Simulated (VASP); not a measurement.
# Si (I4_1/amd) in VASP: further runs

The runs below take Si through single point, with PBE.

Program: VASP 6.6.1. These are calculated values, not measurements. Logs are shortened: lines on timing, memory, paths and dates and some standing lists are left out, and cuts for length are marked.

### Step 1. The cell of the first run

Symmetry: I4_1/amd, No. 141, tetragonal system. Conventional cell: a = 4.821 Å, b = 4.821 Å, c = 2.702 Å, α = 90.00°, β = 90.00°, γ = 90.00°. Si (site symmetry -4m2) has 10 Si at 2.50 to 3.15 Å within 3.3 Å.

### Step 2. Single point, PBE

The input, INCAR:

```
ALGO = Normal
EDIFF = 1E-6
ENCUT = 520
GGA = PE
ISIF = 2
ISMEAR = 1
LASPH = T
LCHARG = F
LREAL = F
LWAVE = F
NBANDS = 11
NELM = 60
PREC = Accurate
SIGMA = 0.15
```

The input, KPOINTS:

```
k-points
0
Gamma
  12 12 12
```

The input, POSCAR:

```
Si
1.0
   -2.4102538615      2.4102538615      1.3510601032
    2.4102538615     -2.4102538615      1.3510601032
    2.4102538615      2.4102538615     -1.3510601032
Si
2
Direct
    0.2500000000      0.7500000000      0.5000000000
    0.5000000000      0.5000000000      0.0000000000
```

Potentials or basis: VASP PAW PBE potentials, release 64 (Si).

Launch:

```console
$ cat potpaw_PBE.64/Si/POTCAR > POTCAR
$ mpirun -np 1 vasp_std > vasp.out
```

OUTCAR:

```text
EDIFF = 1E-6
   ENCUT = 520
   GGA = PE
   ISIF = 2
   ISMEAR = 1
   LASPH = T
   LREAL = F
   NELM = 60
   PREC = Accurate

 ion  position               nearest neighbor table
   1  0.250  0.750  0.500-   2 2.50   2 2.50   2 2.50   2 2.50
   2  0.500  0.500  0.000-   1 2.50   1 2.50   1 2.50   1 2.50

  LATTYP: Found a body centered tetragonal cell.
 ALAT       =     4.8205077230
 C/A-ratio  =     0.5605468058

  Lattice vectors:

 A1 = (  -2.4102538615,   2.4102538615,   1.3510601032)
 A2 = (   2.4102538615,  -2.4102538615,   1.3510601032)
 A3 = (   2.4102538615,   2.4102538615,  -1.3510601032)

Analysis of symmetry for initial positions (statically):
=====================================================================
 Subroutine PRICEL returns:
 Original cell was already a primitive cell.

 Routine SETGRP: Setting up the symmetry group for a
 body centered tetragonal supercell.

 Subroutine GETGRP returns: Found 16 space group operations
 (whereof  8 operations were pure point group operations)
 out of a pool of 16 trial point group operations.

The static configuration has the point symmetry D_2d.
 The point group associated with its full space group is D_4h.

Analysis of symmetry for dynamics (positions and initial velocities):
=====================================================================
 Subroutine PRICEL returns:
 Original cell was already a primitive cell.

 Routine SETGRP: Setting up the symmetry group for a
 body centered tetragonal supercell.

 Subroutine GETGRP returns: Found 16 space group operations
 (whereof  8 operations were pure point group operations)
 out of a pool of 16 trial point group operations.

The dynamic configuration has the point symmetry D_2d.
 The point group associated with its full space group is D_4h.

 Subroutine INISYM returns: Found 16 space group operations
 (whereof  8 operations are pure point group operations),
 and found     1 'primitive' translations

----------------------------------------------------------------------------------------

                                     Primitive cell

  volume of cell :      31.3950

  direct lattice vectors                    reciprocal lattice vectors
    -2.410253862  2.410253862  1.351060103     0.000000000  0.207447028  0.370079761
     2.410253862 -2.410253862  1.351060103     0.207447028  0.000000000  0.370079761
     2.410253862  2.410253862 -1.351060103     0.207447028  0.207447028  0.000000000

  length of vectors
     3.666607527  3.666607527  3.666607527     0.424256171  0.424256171  0.293374400

  position of ions in fractional coordinates (direct lattice)
[... 89 lines left out ...]
   PSTRESS=    0.0 pullay stress
   NELECT =       8.0000    total number of electrons
   NUPDOWN=      -1.0000    fix difference up-down
   EMIN   =  10.00;   EMAX   =-10.00  energy-range for DOS
   EFERMI =   0.00;   METHOD = LEGACY
   ISMEAR =     1;   SIGMA  =   0.15  broadening in eV -4-tet -1-fermi 0-gaus
   EFERMI_NEDOS =   21; number of points for ismear=-14 and -15
   IALGO  =     38    algorithm
   IMIX   =      4    mixing-type and parameters
     AMIX     =   0.40;   BMIX     =  1.00
     AMIX_MAG =   1.60;   BMIX_MAG =  1.00
  volume/ion in A,a.u.               =      15.70       105.93
  Fermi-wavevector in a.u.,A,eV,Ry     =   1.037890  1.961328 14.656415  1.077216
  Thomas-Fermi vector in A             =   2.172349
   LORBIT       =      0    0 simple, 1 ext, 2 COOP (PROOUT), +10 PAW based schemes
   GGA     = PE    functional components
   LHFCALC =     F    Hartree Fock is set to
   AEXX    =    0.0000 exact exchange contribution
   IVDW    =     0    specifies the selected vdW correction
   LEPSILON=     F    determine dielectric tensor
   LRPA    =     F    only Hartree local field effects (RPA)
 non-spin polarized calculation
 Methfessel and Paxton  Order N= 1 SIGMA  =   0.15
  energy-cutoff  :      520.00
  volume of cell :       31.39
 maximum number of plane-waves:       862
   NGX = 13   NGY = 13   NGZ = 13

 number of electron       7.9999999 magnetization

 Free energy of the ion-electron system (eV)
  ---------------------------------------------------
  ext. energy  EPLUGINS =         0.00000000
  ---------------------------------------------------
  free energy    TOTEN  =       -10.25882619 eV

  energy without entropy =      -10.25853763  energy(sigma->0) =      -10.25873001

 E-fermi :   8.8407     XC(G=0): -10.7868

 val. band max:        8.8382268437   @ k =  -0.4167  -0.4167   0.3333
 cond. band min:       8.8709381924   @ k =   0.3333   0.1667  -0.0000
 fundamental gap:      0.0327113486
 Fermi energy:         8.8406569066

 k-point     1 :       0.0000    0.0000    0.0000
  band No.  band energies     occupation
      1      -4.6991      2.00000
      2       6.4359      2.00000
      3       6.4359      2.00000
      4       6.8609      2.00000
      5      10.5370     -0.00000
      6      16.1067      0.00000
      7      17.4670      0.00000
      8      17.5183      0.00000
      9      17.5183      0.00000
     10      18.9201      0.00000
     11      19.1617      0.00000
[... 309 lines left out ...]
 k-point    24 :      -0.4167    0.1667   -0.0000
  band No.  band energies     occupation
      1      -2.2464      2.00000
      2       2.6691      2.00000
      3       6.5927      2.00000
      4       8.2941      2.00000
      5      10.5983     -0.00000
      6      12.4394      0.00000
      7      12.7990      0.00000
      8      15.2569      0.00000
      9      16.9327      0.00000
     10      18.2960      0.00000
     11      19.3149      0.00000

 [... further k-points ...]

------------------------ aborting loop because EDIFF is reached ----------------------------------------

  FORCE on cell =-STRESS in cart. coord.  units (eV):
  Direction    XX          YY          ZZ          XY          YZ          ZX
  --------------------------------------------------------------------------------------
  -------------------------------------------------------------------------------------
  Total       -0.1970622     -0.1970622     -0.8295064      0.0000000      0.0000000      0.0000000
  in kB      -10.0566565    -10.0566565    -42.3321263      0.0000000      0.0000000      0.0000000
  external PRESSURE =     -20.8151464 kB  Pullay stress =       0.0000000 kB

 VOLUME and BASIS-vectors are now :
 -----------------------------------------------------------------------------
  energy-cutoff  :      520.00
  volume of cell :       31.39
      direct lattice vectors                 reciprocal lattice vectors
    -2.410253862  2.410253862  1.351060103     0.000000000  0.207447028  0.370079761
     2.410253862 -2.410253862  1.351060103     0.207447028  0.000000000  0.370079761
     2.410253862  2.410253862 -1.351060103     0.207447028  0.207447028  0.000000000

 POSITION                                       TOTAL-FORCE (eV/Angst)
 -----------------------------------------------------------------------------------
      2.41025      0.00000      0.67553        -0.000000     -0.000000      0.000000
      0.00000      0.00000      1.35106         0.000000      0.000000     -0.000000
 -----------------------------------------------------------------------------------
    total drift:                                0.000000      0.000000      0.000000

  FREE ENERGIE OF THE ION-ELECTRON SYSTEM (eV)
  ---------------------------------------------------
  free  energy   TOTEN  =       -10.2588261927 eV

  energy  without entropy=      -10.2585376302  energy(sigma->0) =      -10.25873001
```

stdout:

```text
POSCAR found type information on POSCAR Si
 POSCAR found :  1 types and       2 ions
 scaLAPACK will be used
 LDA part: xc-table for (Slater+PW92), standard interpolation
 POSCAR, INCAR and KPOINTS ok, starting setup
 FFT: planning ... GRIDC
 FFT: planning ... GRID_SOFT
 FFT: planning ... GRID
 WAVECAR not read
 entering main loop
```

It took 44 s on 1 thread of Intel Xeon 8259CL, shared host; peak memory 0.18 GiB.

What came out:

```yaml
Free_energy: -10.2588 eV
Pressure: -2.1 GPa
Band_gap_on_the_k_mesh: zero (bands 4 and 5 overlap by 6.48 eV)
```

Stress tensor (GPa, compression positive):
```
-1.01  0.00  0.00
 0.00 -1.01  0.00
 0.00  0.00 -4.23
```

### Step 3. Single point, PBE

This run uses another cell than the first one, of 16.07 Å³/atom.

The input, INCAR:

```
ALGO     = Normal         # electronic algorithm
EDIFF    = 1E-6           # SCF threshold, eV
ENCUT    = 520            # plane-wave cutoff, eV
GGA      = PE             # functional
ISIF     = 2              # what is computed and relaxed
ISMEAR   = 1              # smearing method
LASPH    = True           # aspherical terms in the spheres
LCHARG   = True           # write CHGCAR
LELF     = True           # ELF
LREAL    = False          # projectors in reciprocal space
LVHAR    = True         
LWAVE    = False          # write WAVECAR
NBANDS   = 11             # bands
NELM     = 80             # most SCF steps
PREC     = Accurate       # precision mode
SIGMA    = 0.15           # smearing width, eV
```

KPOINTS is that of step 2.

The input, POSCAR:

```
Si
1.0
   -2.4292330197      2.4292330197      1.3616988098
    2.4292330197     -2.4292330197      1.3616988098
    2.4292330197      2.4292330197     -1.3616988098
Si
2
Direct
    0.2500000000      0.7500000000      0.5000000000
    0.5000000000      0.5000000000      0.0000000000
```

Potentials or basis: VASP PAW PBE potentials, release 64 (Si).

Launch:

```console
$ cat potpaw_PBE.64/Si/POTCAR > POTCAR
$ mpirun -np 1 vasp_std > vasp.out
```

Run time: 52 s. Hardware: 1 thread of Intel Xeon 8259CL, shared host; peak memory 0.18 GiB.

The run converged. Its results:

```
Free energy            : -10.2439 eV
Pressure               : -4.3 GPa
Band gap on the k mesh : zero (bands 4 and 5 overlap by 6.29 eV)
```

Stress tensor (GPa, compression positive):
```
-3.45  0.00  0.00
 0.00 -3.45  0.00
 0.00  0.00 -5.99
```

Levels at points of the mesh, in eV from the Fermi level:
```csv
k point,band 2,band 3,band 4,band 5,band 6,band 7
"(0.00, 0.00, 0.00)",-2.36,-2.36,-2.07,1.79,7.16,8.41
"(0.50, 0.00, 0.00)",-6.58,-2.05,-1.77,-1.70,1.22,4.20
"(0.50, 0.50, 0.00)",-10.34,0.37,0.37,2.55,2.55,7.58
"(0.50, 0.50, 0.50)",-8.10,-6.46,-6.46,5.24,5.24,12.29
```

Caveat: the cell stands under tension.

[end of part 1 of 2]
